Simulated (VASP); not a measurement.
# YTe (I4/mmm) in VASP: a series of runs

The runs below take YTe through single point, with PBEsol.

All numbers are computed with VASP 6.6.1; they aren't measurements. Logs are shortened: lines on timing, memory, paths and dates and some standing lists are left out, and cuts for length are marked.

## (1) The cell of the first run

Symmetry: I4/mmm, No. 139, tetragonal system. The conventional cell has a = 4.482 Å, b = 4.482 Å, c = 5.607 Å, α = 90.00°, β = 90.00°, γ = 90.00°. Within 3.7 Å of Y (site symmetry 4/mmm) lie 6 Te at 2.80 to 3.17 Å. Te (site symmetry 4/mmm) has 6 Y at 2.80 to 3.17 Å within 3.7 Å.

## (2) Single point, PBEsol (strain +0.040 along x and y, -0.080 along z)

Contents of INCAR:

```
SYSTEM = YTe
PREC     = Accurate       ! precision mode
ENCUT    = 520            ! plane-wave cutoff, eV
EDIFF    = 1E-7           ! SCF threshold, eV
ISMEAR   = 0              ! smearing method
SIGMA    = 0.15           ! smearing width, eV
LREAL    = .False.        ! projectors in reciprocal space
LASPH    = .True.         ! aspherical terms in the spheres
NELM     = 80             ! most SCF steps
ALGO     = Fast           ! electronic algorithm
ISIF     = 2              ! what is computed and relaxed
LWAVE    = .False.        ! write WAVECAR
LCHARG   = .False.        ! write CHGCAR
GGA      = PS             ! functional
NBANDS   = 16             ! bands
```

Contents of KPOINTS:

```
regular mesh
0
Gamma
  14 14 14
  0 0 0
```

Contents of POSCAR:

```
YTe
1.0
    0.0000000000      3.1694000000      2.8037000000
    3.1694000000      0.0000000000      2.8037000000
    3.1694000000      3.1694000000      0.0000000000
Y Te
1 1
Direct
    0.0000000000      0.0000000000      0.0000000000
    0.5000000000      0.5000000000      0.5000000000
```

Potentials or basis: VASP PAW PBE potentials, release 64 (Y_sv, Te).

The run is started by

```console
$ cat potpaw_PBE.64/Y_sv/POTCAR potpaw_PBE.64/Te/POTCAR > POTCAR
$ mpirun -np 1 vasp_std > vasp.out
```

OUTCAR:

```text
SYSTEM = YTe
   PREC = Accurate
   ENCUT = 520
   EDIFF = 1E-7
   ISMEAR = 0
   LREAL = .False.
   LASPH = .True.
   NELM = 80
   ISIF = 2
   GGA = PS

 ion  position               nearest neighbor table
   1  0.000  0.000  0.000-   2 2.80   2 2.80   2 3.17   2 3.17   2 3.17   2 3.17
   2  0.500  0.500  0.500-   1 2.80   1 2.80   1 3.17   1 3.17   1 3.17   1 3.17

  LATTYP: Found a body centered tetragonal cell.
 ALAT       =     4.4822084646
 C/A-ratio  =     1.2510350744

  Lattice vectors:

 A1 = (   0.0000000000,  -3.1694000000,  -2.8037000000)
 A2 = (   0.0000000000,   3.1694000000,  -2.8037000000)
 A3 = (   3.1694000000,   0.0000000000,   2.8037000000)

Analysis of symmetry for initial positions (statically):
=====================================================================
 Subroutine PRICEL returns:
 Original cell was already a primitive cell.

 Routine SETGRP: Setting up the symmetry group for a
 body centered tetragonal supercell.

 Subroutine GETGRP returns: Found 16 space group operations
 (whereof 16 operations were pure point group operations)
 out of a pool of 16 trial point group operations.

The static configuration has the point symmetry D_4h.

Analysis of symmetry for dynamics (positions and initial velocities):
=====================================================================
 Subroutine PRICEL returns:
 Original cell was already a primitive cell.

 Routine SETGRP: Setting up the symmetry group for a
 body centered tetragonal supercell.

 Subroutine GETGRP returns: Found 16 space group operations
 (whereof 16 operations were pure point group operations)
 out of a pool of 16 trial point group operations.

The dynamic configuration has the point symmetry D_4h.

 Subroutine INISYM returns: Found 16 space group operations
 (whereof 16 operations are pure point group operations),
 and found     1 'primitive' translations

----------------------------------------------------------------------------------------

                                     Primitive cell

  volume of cell :      56.3269

  direct lattice vectors                    reciprocal lattice vectors
     0.000000000  3.169400000  2.803700000    -0.157758566  0.157758566  0.178335771
     3.169400000  0.000000000  2.803700000     0.157758566 -0.157758566  0.178335771
     3.169400000  3.169400000  0.000000000     0.157758566  0.157758566 -0.178335771

  length of vectors
     4.231528099  4.231528099  4.482208465     0.285620688  0.285620688  0.285620688

  position of ions in fractional coordinates (direct lattice)
     0.000000000  0.000000000  0.000000000
     0.500000000  0.500000000  0.500000000

  ion indices of the primitive-cell ions
   primitive index   ion index
                 1           1
                 2           2

----------------------------------------------------------------------------------------

 KPOINTS: regular mesh

Automatic generation of k-mesh.
 Grid dimensions read from file:
 generate k-points for:   14   14   14

 Generating k-lattice:

  Cartesian coordinates                     Fractional coordinates (reciprocal lattice)
    -0.011268469  0.011268469  0.012738269     0.071428571 -0.000000000  0.000000000
     0.011268469 -0.011268469  0.012738269    -0.000000000  0.071428571  0.000000000
     0.011268469  0.011268469 -0.012738269     0.000000000  0.000000000  0.071428571

  Length of vectors
     0.020401478  0.020401478  0.020401478

  Shift w.r.t. Gamma in fractional coordinates (k-lattice)
     0.000000000  0.000000000  0.000000000

 Subroutine IBZKPT returns following result:
 ===========================================

 Found    244 irreducible k-points:

 Following reciprocal coordinates:
            Coordinates               Weight
  0.000000  0.000000  0.000000      1.000000
  0.071429  0.000000  0.000000      8.000000
  0.142857  0.000000  0.000000      8.000000
  0.214286  0.000000  0.000000      8.000000
  0.285714 -0.000000  0.000000      8.000000
  0.357143  0.000000  0.000000      8.000000
[... 16 lines left out ...]
  0.214286  0.142857  0.000000      8.000000
  0.285714  0.142857  0.000000      8.000000
 [... further k-points ...]
   k-points           NKPTS =    244   k-points in BZ     NKDIM =    244   number of bands    NBANDS=     16
   number of dos      NEDOS =    301   number of ions     NIONS =      2
   total plane-waves  NPLWV =  36864
   dimension x,y,z NGX =    32 NGY =   32 NGZ =   36
   dimension x,y,z NGXF=    64 NGYF=   64 NGZF=   72
   ions per type =               1   1
   NGX,Y,Z   is equivalent  to a cutoff of  12.57, 12.57, 13.35 a.u.
   NGXF,Y,Z  is equivalent  to a cutoff of  25.14, 25.14, 26.70 a.u.
 SYSTEM =  YTe
   PREC   = accura    normal or accurate (medium, high low for compatibility)
   ISTART =      0    job   : 0-new  1-cont  2-samecut
   ICHARG =      2    charge: 1-file 2-atom 10-const
   ISPIN  =      1    spin polarized calculation?
   LNONCOLLINEAR =      F non collinear calculations
   LSORBIT =      F    spin-orbit coupling
   LASPH  =      T    aspherical Exc in radial PAW
   ENCUT  =  520.0 eV  38.22 Ry    6.18 a.u.   7.87  7.87  8.33*2*pi/ulx,y,z
   NELM   =     80;   NELMIN=  2; NELMDL= -5     # of ELM steps
   EDIFF  = 0.1E-06   stopping-criterion for ELM
   LREAL  =      F    real-space projection
   EDIFFG = 0.1E-05   stopping-criterion for IOM
   NSW    =      0    number of steps for IOM
   IBRION =     -1    ionic relax: 0-MD 1-quasi-New 2-CG
   NFREE  =      0    steps in history (QN), initial steepest desc. (CG)
   ISIF   =      2    stress and relaxation
   ISYM   =      2    0-nonsym 1-usesym 2-fastsym
   POTIM  = 0.5000    time-step for ionic-motion
   TEBEG  =    0.0;   TEEND  =   0.0 temperature during run
   PSTRESS=    0.0 pullay stress
   NELECT =      17.0000    total number of electrons
   NUPDOWN=      -1.0000    fix difference up-down
   EMIN   =  10.00;   EMAX   =-10.00  energy-range for DOS
   EFERMI =   0.00;   METHOD = LEGACY
   ISMEAR =     0;   SIGMA  =   0.15  broadening in eV -4-tet -1-fermi 0-gaus
   EFERMI_NEDOS =   21; number of points for ismear=-14 and -15
   IALGO  =     68    algorithm
   IMIX   =      4    mixing-type and parameters
     AMIX     =   0.40;   BMIX     =  1.00
     AMIX_MAG =   1.60;   BMIX_MAG =  1.00
  volume/ion in A,a.u.               =      28.16       190.06
  Fermi-wavevector in a.u.,A,eV,Ry     =   1.098127  2.075159 16.407035  1.205883
  Thomas-Fermi vector in A             =   2.234499
   LORBIT       =      0    0 simple, 1 ext, 2 COOP (PROOUT), +10 PAW based schemes
   GGA     = PS    functional components
   LHFCALC =     F    Hartree Fock is set to
   AEXX    =    0.0000 exact exchange contribution
   IVDW    =     0    specifies the selected vdW correction
   LEPSILON=     F    determine dielectric tensor
   LRPA    =     F    only Hartree local field effects (RPA)
 non-spin polarized calculation
 RMM-DIIS sequential band-by-band and
 Gauss-broadening in eV      SIGMA  =   0.15
  energy-cutoff  :      520.00
  volume of cell :       56.33
 maximum number of plane-waves:      1546
   NGX = 15   NGY = 15   NGZ = 17

 number of electron      17.0000001 magnetization

 Free energy of the ion-electron system (eV)
  ---------------------------------------------------
  ext. energy  EPLUGINS =         0.00000000
  ---------------------------------------------------
  free energy    TOTEN  =       -12.76301797 eV

  energy without entropy =      -12.74880493  energy(sigma->0) =      -12.75591145

 E-fermi :   6.9174     XC(G=0): -10.0380

 val. band max:        6.9161040707   @ k =  -0.4286   0.0000   0.2857
 cond. band min:       6.9183923430   @ k =   0.2143   0.0714   0.0000
 fundamental gap:      0.0022882723
 Fermi energy:         6.9174241618

 k-point     1 :       0.0000    0.0000    0.0000
  band No.  band energies     occupation
      1     -36.6914      2.00000
      2     -16.7799      2.00000
      3     -16.7124      2.00000
      4     -16.7124      2.00000
      5      -6.4040      2.00000
      6       4.6675      2.00000
[... 8 lines left out ...]
     15      12.2020      0.00000
     16      16.5385      0.00000

 k-point     2 :       0.0714    0.0000    0.0000
  band No.  band energies     occupation
      1     -36.6910      2.00000
      2     -16.7837      2.00000
      3     -16.7161      2.00000
      4     -16.7135      2.00000
      5      -6.3536      2.00000
      6       4.2848      2.00000
[... 8 lines left out ...]
     15      12.3843      0.00000
     16      15.6265      0.00000

 k-point     3 :       0.1429    0.0000    0.0000
  band No.  band energies     occupation
      1     -36.6900      2.00000
      2     -16.7969      2.00000
      3     -16.7236      2.00000
      4     -16.7165      2.00000
      5      -6.2078      2.00000
      6       3.4800      2.00000
[... 8 lines left out ...]
     15      12.8219      0.00000
     16      14.7037      0.00000

 k-point     4 :       0.2143    0.0000    0.0000
  band No.  band energies     occupation
      1     -36.6886      2.00000
      2     -16.8212      2.00000
      3     -16.7290      2.00000
      4     -16.7209      2.00000
      5      -5.9840      2.00000
      6       2.6019      2.00000
[... 8 lines left out ...]
     15      12.9786      0.00000
     16      14.4932      0.00000
[... 324 lines left out ...]
 k-point    22 :       0.1429    0.1429    0.0000
  band No.  band energies     occupation
      1     -36.6892      2.00000
      2     -16.8114      2.00000
      3     -16.7237      2.00000
      4     -16.7237      2.00000
      5      -6.0422      2.00000
      6       2.9819      2.00000
[... 8 lines left out ...]
     15      13.2315      0.00000
     16      14.7936      0.00000

 k-point    23 :       0.2143    0.1429    0.0000
  band No.  band energies     occupation
      1     -36.6880      2.00000
      2     -16.8289      2.00000
      3     -16.7295      2.00000
      4     -16.7293      2.00000
      5      -5.8571      2.00000
      6       2.3781      2.00000
[... 8 lines left out ...]
     15      13.5839      0.00000
     16      14.2118      0.00000

 k-point    24 :       0.2857    0.1429    0.0000
  band No.  band energies     occupation
      1     -36.6864      2.00000
      2     -16.8522      2.00000
      3     -16.7352      2.00000
      4     -16.7337      2.00000
      5      -5.6383      2.00000
      6       1.7978      2.00000
[... 8 lines left out ...]
     15      13.5576      0.00000
     16      13.9938      0.00000

 [... further k-points ...]

------------------------ aborting loop because EDIFF is reached ----------------------------------------

  FORCE on cell =-STRESS in cart. coord.  units (eV):
  Direction    XX          YY          ZZ          XY          YZ          ZX
  --------------------------------------------------------------------------------------
  -------------------------------------------------------------------------------------
  Total       -1.8823760     -1.8823760      7.0232636      0.0000000     -0.0000000      0.0000000
  in kB      -53.5428299    -53.5428299    199.7716739      0.0000000     -0.0000000      0.0000000
  external PRESSURE =      30.8953380 kB  Pullay stress =       0.0000000 kB

 VOLUME and BASIS-vectors are now :
 -----------------------------------------------------------------------------
  energy-cutoff  :      520.00
  volume of cell :       56.33
      direct lattice vectors                 reciprocal lattice vectors
     0.000000000  3.169400000  2.803700000    -0.157758566  0.157758566  0.178335771
     3.169400000  0.000000000  2.803700000     0.157758566 -0.157758566  0.178335771
     3.169400000  3.169400000  0.000000000     0.157758566  0.157758566 -0.178335771

 POSITION                                       TOTAL-FORCE (eV/Angst)
 -----------------------------------------------------------------------------------
      0.00000      0.00000      0.00000         0.000000     -0.000000      0.000000
      3.16940      3.16940      2.80370        -0.000000      0.000000      0.000000
 -----------------------------------------------------------------------------------
    total drift:                                0.000000     -0.000000     -0.000000

  FREE ENERGIE OF THE ION-ELECTRON SYSTEM (eV)
  ---------------------------------------------------
  free  energy   TOTEN  =       -12.7630179739 eV

  energy  without entropy=      -12.7488049262  energy(sigma->0) =      -12.75591145
```

Wall time 11 min (1 thread of Oxide Virtual Turin-like, shared host); peak memory 0.37 GiB.

What came out:

- Free energy: -12.7630 eV
- Pressure: 3.1 GPa
- Band gap on the k mesh: zero (an odd number of electrons rules out a gap without spin polarisation)

Levels at points of the mesh, in eV from the Fermi level:
```tsv
k point	band 7	band 8	band 9	band 10	band 11	band 12
(0.00, 0.00, 0.00)	-2.25	-1.94	-0.56	-0.56	-0.14	0.08
(0.50, 0.00, 0.00)	-4.25	-4.24	1.48	1.62	2.02	2.08
(0.50, 0.50, 0.00)	-3.70	-3.70	-1.96	1.47	1.55	2.40
(0.50, 0.00, 0.50)	-3.07	-3.06	-1.93	0.81	1.96	2.34
```

Caveat: the cell differs from its parent crystal (strain +0.040 along x and y, -0.080 along z); the stress differs along the axes, from -5 to 20 GPa; the PAW data sets were made with another functional, which shifts forces and pressure a little; spin-orbit coupling is left out, which moves the levels of the heavy elements; an odd number of electrons without spin polarisation forces a metal; a magnetic or distorted state may lie lower.

## (3) Single point, PBEsol (strain +0.080 along x and y, -0.040 along z)

Edit INCAR of step 2 so:

```diff
@@ -3,3 +3,3 @@
 ENCUT    = 520            ! plane-wave cutoff, eV
-EDIFF    = 1E-7           ! SCF threshold, eV
+EDIFF    = 1E-6           ! SCF threshold, eV
 ISMEAR   = 0              ! smearing method
```

KPOINTS is that of step 2.

Contents of POSCAR:

```
YTe
1.0
    0.0000000000      3.2913000000      2.9256000000
    3.2913000000      0.0000000000      2.9256000000
    3.2913000000      3.2913000000      0.0000000000
Y Te
1 1
Direct
    0.0000000000      0.0000000000      0.0000000000
    0.5000000000      0.5000000000      0.5000000000
```

Potentials or basis: VASP PAW PBE potentials, release 64 (Y_sv, Te).

The run is started by

```console
$ cat potpaw_PBE.64/Y_sv/POTCAR potpaw_PBE.64/Te/POTCAR > POTCAR
$ mpirun -np 1 vasp_std > vasp.out
```

It took 16 min on 1 thread of Oxide Virtual Turin-like, shared host; peak memory 0.41 GiB.

It converged, with:

| Item | Value |
| --- | --- |
| Free energy | -12.7462 eV |
| Pressure | -4.1 GPa |
| Band gap on the k mesh | zero (an odd number of electrons rules out a gap without spin polarisation) |

Stress tensor (GPa, compression positive):
```
-8.69  0.00  0.00
 0.00 -8.69  0.00
 0.00  0.00  5.03
```

Levels at points of the mesh, in eV from the Fermi level:
| k point | band 7 | band 8 | band 9 | band 10 | band 11 | band 12 |
| --- | --- | --- | --- | --- | --- | --- |
| (0.00, 0.00, 0.00) | -2.31 | -2.21 | -0.43 | -0.43 | -0.29 | 0.09 |
| (0.50, 0.00, 0.00) | -4.00 | -3.97 | 1.31 | 1.42 | 1.75 | 1.76 |
| (0.50, 0.50, 0.00) | -3.61 | -3.61 | -1.64 | 0.97 | 1.32 | 2.08 |
| (0.50, 0.00, 0.50) | -3.20 | -3.03 | -1.63 | 0.62 | 1.49 | 2.01 |

Caveat: the cell differs from its parent crystal (strain +0.080 along x and y, -0.040 along z); the stress differs along the axes, from -9 to 5 GPa; the PAW data sets were made with another functional, which shifts forces and pressure a little; spin-orbit coupling is left out, which moves the levels of the heavy elements; an odd number of electrons without spin polarisation forces a metal; a magnetic or distorted state may lie lower.

[end of part 1 of 2]

The gap in the log of VASP goes by the Fermi energy; the results here count the filled bands.